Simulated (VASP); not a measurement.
# RbCo2Se2: input slips in a magnetic run and what they do, part 2 of 2

Some runs on the magnet RbCo2Se2 get a fault in the input on purpose. Which of them show, and how? The starting structure is a cell with measured lattice constants from the literature and the atomic positions of a computed structure of the Materials Project. The reference starts from ferromagnetic moments.

VASP 6.6.1.

Results so far: reference 0.88 μB on Co; spin polarisation switched off 0.00 μB on Co.

### 5. Run with starting moments of zero

Level of this step: PBEsol, zero-moment start; plane waves and PAW (Rb_sv, Se, Co) (VASP).

A slip made on purpose: starting moments of zero. Against step 2 the input has MAGMOM = 0 0 0 0 0 (also changed: NELM and NBANDS).

File INCAR:

```
SYSTEM = RbCo2Se2
PREC = Accurate
ENCUT = 400
EDIFF = 1E-07
NELM = 60
ISMEAR = 1
SIGMA = 0.15
LREAL = .FALSE.
ALGO = Normal
GGA = PS
NBANDS = 28
ISPIN = 2
MAGMOM = 0 0 0 0 0
LMAXMIX = 4
LORBIT = 11
LWAVE = .FALSE.
LCHARG = .FALSE.
KPAR = 8
LASPH = .TRUE.
```

File POSCAR:

```
RbCo2Se2
1.0
   -1.9350000000      1.9350000000      6.9380000000
    1.9350000000     -1.9350000000      6.9380000000
    1.9350000000      1.9350000000     -6.9380000000
Rb Se Co
1 2 2
Direct
    0.0000000000      0.0000000000      0.0000000000
    0.6559150000      0.6559150000      0.0000000000
    0.3440850000      0.3440850000      0.0000000000
    0.2500000000      0.7500000000      0.5000000000
    0.7500000000      0.2500000000      0.5000000000
```

File KPOINTS:

```
Automatic mesh
0
Gamma
10 10 10
0 0 0
```

The projector-augmented-wave data sets are Rb_sv, Se and Co (PBE family, release 64).

Launch:

```
$ mpirun -np 8 vasp_std
```

Output:

```text
[... set-up lines as in an earlier step ...]
 entering main loop
       N       E                     dE             d eps       ncg     rms          rms(c)
DAV:   1     0.264132008101E+03    0.26413E+03   -0.14245E+04 11424   0.113E+03
DAV:   2    -0.387893137358E+01   -0.26801E+03   -0.25596E+03 11668   0.283E+02
DAV:   3    -0.278557249747E+02   -0.23977E+02   -0.23474E+02 14120   0.981E+01
DAV:   4    -0.286698322994E+02   -0.81411E+00   -0.81028E+00 18044   0.181E+01
[...]
DAV:  16    -0.265312578683E+02   -0.60639E-07   -0.17213E-06 12932   0.865E-03    0.290E-03
DAV:  17    -0.265312580027E+02   -0.13438E-06   -0.19282E-07 12932   0.337E-03    0.133E-03
DAV:  18    -0.265312580811E+02   -0.78366E-07   -0.20988E-08  7452   0.109E-03
   1 F= -.26531258E+02 E0= -.26526140E+02  d E =-.153549E-01  mag=    -0.0000
```

Run time: 3.4 min. Hardware: 8 MPI ranks of Intel Xeon Platinum 8488C (Sapphire Rapids), shared host; peak memory 5.4 GiB; 24 min of CPU time.

Parts of OUTCAR (step 5):

```text
  Total       -2.5880733     -2.5880733     -1.6912700      0.0000000     -0.0000000      0.0000000
  in kB      -39.9053325    -39.9053325    -26.0775808      0.0000000     -0.0000000      0.0000000
  external PRESSURE =     -35.2960819 kB  Pullay stress =       0.0000000 kB

 POSITION                                       TOTAL-FORCE (eV/Angst)
 -----------------------------------------------------------------------------------
      0.00000      0.00000      0.00000        -0.000000     -0.000000      0.000000
      0.00000      0.00000      9.10148         0.000000      0.000000      0.184283
      0.00000      0.00000      4.77452        -0.000000     -0.000000     -0.184283
      1.93500      0.00000      3.46900        -0.000000     -0.000000      0.000000
      0.00000      1.93500      3.46900        -0.000000     -0.000000      0.000000
 -----------------------------------------------------------------------------------
    total drift:                               -0.000000      0.000000      0.000000

  FREE ENERGIE OF THE ION-ELECTRON SYSTEM (eV)
  ---------------------------------------------------
  free  energy   TOTEN  =       -26.5312580811 eV

  energy  without entropy=      -26.5159032046  energy(sigma->0) =      -26.52613979

 magnetization (x)
# of ion       s       p       d       tot
------------------------------------------
    1       -0.000   0.000  -0.000  -0.000
    2        0.000  -0.000   0.000   0.000
    3        0.000  -0.000   0.000   0.000
    4       -0.000  -0.000  -0.000  -0.000
    5       -0.000  -0.000  -0.000  -0.000
--------------------------------------------------
tot         -0.000  -0.000  -0.000  -0.000

[... 1 part as in an earlier step ...]

[... 2 further parts left out ...]
[key lines of the parts left out:]
E-fermi :   5.0810
```

Starting moments of zero: the moments inside the Co spheres have a mean size of 0.00 μB, and the cell carries 0.00 μB, with no gap.

### 6. Run with too few electronic steps

A slip made on purpose: too few electronic steps. Against step 2 the input has NELM = 5.

Changes to INCAR since step 5:

```diff
@@ -4,3 +4,3 @@
 EDIFF = 1E-07
-NELM = 60
+NELM = 5
 ISMEAR = 1
@@ -10,5 +10,5 @@
 GGA = PS
-NBANDS = 28
+NBANDS = 31
 ISPIN = 2
-MAGMOM = 0 0 0 0 0
+MAGMOM = 0 0 0 2.4 2.4
 LMAXMIX = 4
```

POSCAR is that of step 5.

KPOINTS is that of step 5.

Launch:

```
$ mpirun -np 8 vasp_std
```

Output:

```text
[... set-up lines as in an earlier step ...]
 entering main loop
       N       E                     dE             d eps       ncg     rms          rms(c)
[... 4 cycles as in an earlier step ...]
DAV:   5    -0.286030383750E+02   -0.16245E-01   -0.16240E-01 17172   0.181E+00
 -----------------------------------------------------------------------------
|                                                                             |
|           W    W    AA    RRRRR   N    N  II  N    N   GGGG   !!!           |
|           W    W   A  A   R    R  NN   N  II  NN   N  G    G  !!!           |
|           W    W  A    A  R    R  N N  N  II  N N  N  G       !!!           |
|           W WW W  AAAAAA  RRRRR   N  N N  II  N  N N  G  GGG   !            |
|           WW  WW  A    A  R   R   N   NN  II  N   NN  G    G                |
|           W    W  A    A  R    R  N    N  II  N    N   GGGG   !!!           |
|                                                                             |
|     The electronic self-consistency was not achieved in the given           |
|     number of steps (NELM). The forces and other quantities evaluated       |
|     might not be reliable so examine the results carefully. If you find     |
|     spurious results, we suggest increasing NELM, if you were close to      |
|     convergence or switching to a different ALGO or adjusting the           |
|     density mixing parameters otherwise.                                    |
|                                                                             |
 -----------------------------------------------------------------------------

   1 F= -.28603038E+02 E0= -.28605060E+02  d E =0.606485E-02  mag=     4.3264
```

Run time: 61 s. Hardware: 8 MPI ranks; peak memory 5.3 GiB.

Parts of OUTCAR (step 6):

```text
  Total     -114.1787504   -114.1787504   -123.7494890      0.0000000      0.0000000      0.0000000
  in kB    -1760.5146462  -1760.5146462  -1908.0852360      0.0000000      0.0000000      0.0000000
  external PRESSURE =   -1809.7048428 kB  Pullay stress =       0.0000000 kB

 POSITION                                       TOTAL-FORCE (eV/Angst)
 -----------------------------------------------------------------------------------
      0.00000      0.00000      0.00000        -0.000000     -0.000000      0.000000
      0.00000      0.00000      9.10148         0.000000      0.000000     -1.570874
      0.00000      0.00000      4.77452        -0.000000     -0.000000      1.570874
      1.93500      0.00000      3.46900        -0.000000     -0.000000      0.000000
      0.00000      1.93500      3.46900        -0.000000     -0.000000      0.000000
 -----------------------------------------------------------------------------------
    total drift:                               -0.000000      0.000000      0.000000

  FREE ENERGIE OF THE ION-ELECTRON SYSTEM (eV)
  ---------------------------------------------------
  free  energy   TOTEN  =       -28.6030383750 eV

  energy  without entropy=      -28.6091032288  energy(sigma->0) =      -28.60505999

 magnetization (x)
# of ion       s       p       d       tot
------------------------------------------
    1        0.003   0.001   0.002   0.005
    2        0.002   0.034   0.005   0.041
    3        0.002   0.034   0.005   0.041
    4        0.022   0.041   1.865   1.928
    5        0.022   0.041   1.865   1.928
--------------------------------------------------
tot          0.050   0.151   3.741   3.942

[... 2 parts as in an earlier step ...]

[... 1 further part left out ...]
[key lines of the parts left out:]
E-fermi :   5.8945
```

The electronic loop didn't reach EDIFF within its 5 cycles (NELM).

### 7. Run with a k mesh far too coarse

A slip made on purpose: a k mesh far too coarse. Against step 2 the input has a 1×1×1 mesh (also changed: NELM, NCORE and KPAR).

Changes to INCAR since step 6:

```diff
@@ -4,3 +4,3 @@
 EDIFF = 1E-07
-NELM = 5
+NELM = 60
 ISMEAR = 1
@@ -17,3 +17,3 @@
 LCHARG = .FALSE.
-KPAR = 8
+NCORE = 8
 LASPH = .TRUE.
```

POSCAR is that of step 6.

File KPOINTS:

```
Automatic mesh
0
Gamma
1 1 1
0 0 0
```

Launch:

```
$ mpirun -np 8 vasp_std
```

Output:

```text
[banner, memory and clock lines left out]
running    8 mpi-ranks, on    1 nodes
[...]
[... a notice as in an earlier step ...]

 [... a notice as in an earlier step ...]

 LDA part: xc-table for (Slater+PW92), standard interpolation
 POSCAR, INCAR and KPOINTS ok, starting setup
[...]
entering main loop
       N       E                     dE             d eps       ncg     rms          rms(c)
DAV:   1     0.273136504371E+03    0.27314E+03   -0.14283E+04   124   0.103E+03
DAV:   2     0.520024747283E+01   -0.26794E+03   -0.25012E+03   124   0.257E+02
DAV:   3    -0.188937232243E+02   -0.24094E+02   -0.23358E+02   160   0.910E+01
DAV:   4    -0.196792726209E+02   -0.78555E+00   -0.77162E+00   185   0.157E+01
[...]
DAV:  58    -0.188236871315E+02    0.29410E-04   -0.68059E-06   170   0.221E-02    0.643E-02
DAV:  59    -0.188236989029E+02   -0.11771E-04   -0.17348E-06   162   0.106E-02    0.638E-02
DAV:  60    -0.188237099755E+02   -0.11073E-04   -0.10311E-06   155   0.855E-03
 [... a notice as in an earlier step ...]

   1 F= -.18823710E+02 E0= -.18813587E+02  d E =-.303685E-01  mag=    -0.2547
```

The job ended after 22 s (8 MPI ranks; peak memory 1.3 GiB).

Parts of OUTCAR (step 7):

```text
  Total        6.8546337      6.8546337      4.1657370      0.0000000     -0.0000000      0.0000000
  in kB      105.6911466    105.6911466     64.2312255      0.0000000     -0.0000000      0.0000000
  external PRESSURE =      91.8711729 kB  Pullay stress =       0.0000000 kB

 POSITION                                       TOTAL-FORCE (eV/Angst)
 -----------------------------------------------------------------------------------
      0.00000      0.00000      0.00000         0.000000      0.000000      0.000000
      0.00000      0.00000      9.10148        -0.000000     -0.000000     -0.561437
      0.00000      0.00000      4.77452         0.000000      0.000000      0.561437
      1.93500      0.00000      3.46900         0.000000      0.000000     -0.000000
      0.00000      1.93500      3.46900         0.000000      0.000000      0.000000
 -----------------------------------------------------------------------------------
    total drift:                               -0.000000      0.000000      0.000000

  FREE ENERGIE OF THE ION-ELECTRON SYSTEM (eV)
  ---------------------------------------------------
  free  energy   TOTEN  =       -18.8237099755 eV

  energy  without entropy=      -18.7933414522  energy(sigma->0) =      -18.81358713

 magnetization (x)
# of ion       s       p       d       tot
------------------------------------------
    1       -0.001   0.000   0.001   0.000
    2        0.002   0.072   0.008   0.081
    3        0.002   0.072   0.008   0.081
    4        0.002   0.019  -0.328  -0.307
    5        0.002   0.019  -0.328  -0.307
--------------------------------------------------
tot          0.006   0.181  -0.639  -0.452

[... 1 part as in an earlier step ...]

[... 2 further parts left out ...]
[key lines of the parts left out:]
E-fermi :   6.0438
```

The electronic loop didn't reach EDIFF within its 60 cycles (NELM).

### 8. The runs compared

```csv
run,ended,mean size of the moment on Co (μB),cell (μB),gap on the mesh (eV),core minutes
reference,converged,0.88,1.99,none,19.5
spin polarisation switched off,converged,0.0,-,none,11.3
a list of starting moments that is one short,stopped by VASP,-,-,-,0.747
starting moments of zero,converged,0.0,0.0,none,26.9
too few electronic steps,not converged,-,-,-,8.13
a k mesh far too coarse,not converged,-,-,-,2.93
```

Core minutes are wall time times ranks of the run shown, on a shared host.

### 9. Results

* mean size of the moment on Co, reference: 0.88 μB
* mean size of the moment on Co, spin polarisation switched off: 0.00 μB
* mean size of the moment on Co, starting moments of zero: 0.00 μB
* run with a list of starting moments that is one short: stopped by VASP
* run with too few electronic steps: not converged
* run with a k mesh far too coarse: not converged

VASP stopped by itself in the run with a list of starting moments that is one short. The runs with too few electronic steps and a k mesh far too coarse didn't converge. Finished, but with signs in the output that stand out against the reference: spin polarisation switched off, with the Co moment changed from 0.88 to 0.00 μB and the energy by +28 meV an atom (signs: no moments, where the reference has up to 0.88 μB and a stress of up to 4.0 GPa); starting moments of zero, with the Co moment changed from 0.88 to 0.00 μB and the energy by +28 meV an atom (signs: no moments, where the reference has up to 0.88 μB and a stress of up to 4.0 GPa). Further runs on this material are not shown.

[Lines on the potential files, build, host, timing and source positions are cut from VASP's logs without a mark.]

[Logs are printed without paths, hosts, clocks, repeated set-up lines and the standing remarks that a program may print on its own settings, such as how far it seeks lower states.]

[Hosts, paths, dates, database ids (printed as entryN), source tags and the programs' standing remarks are cut or masked in the printed files.]
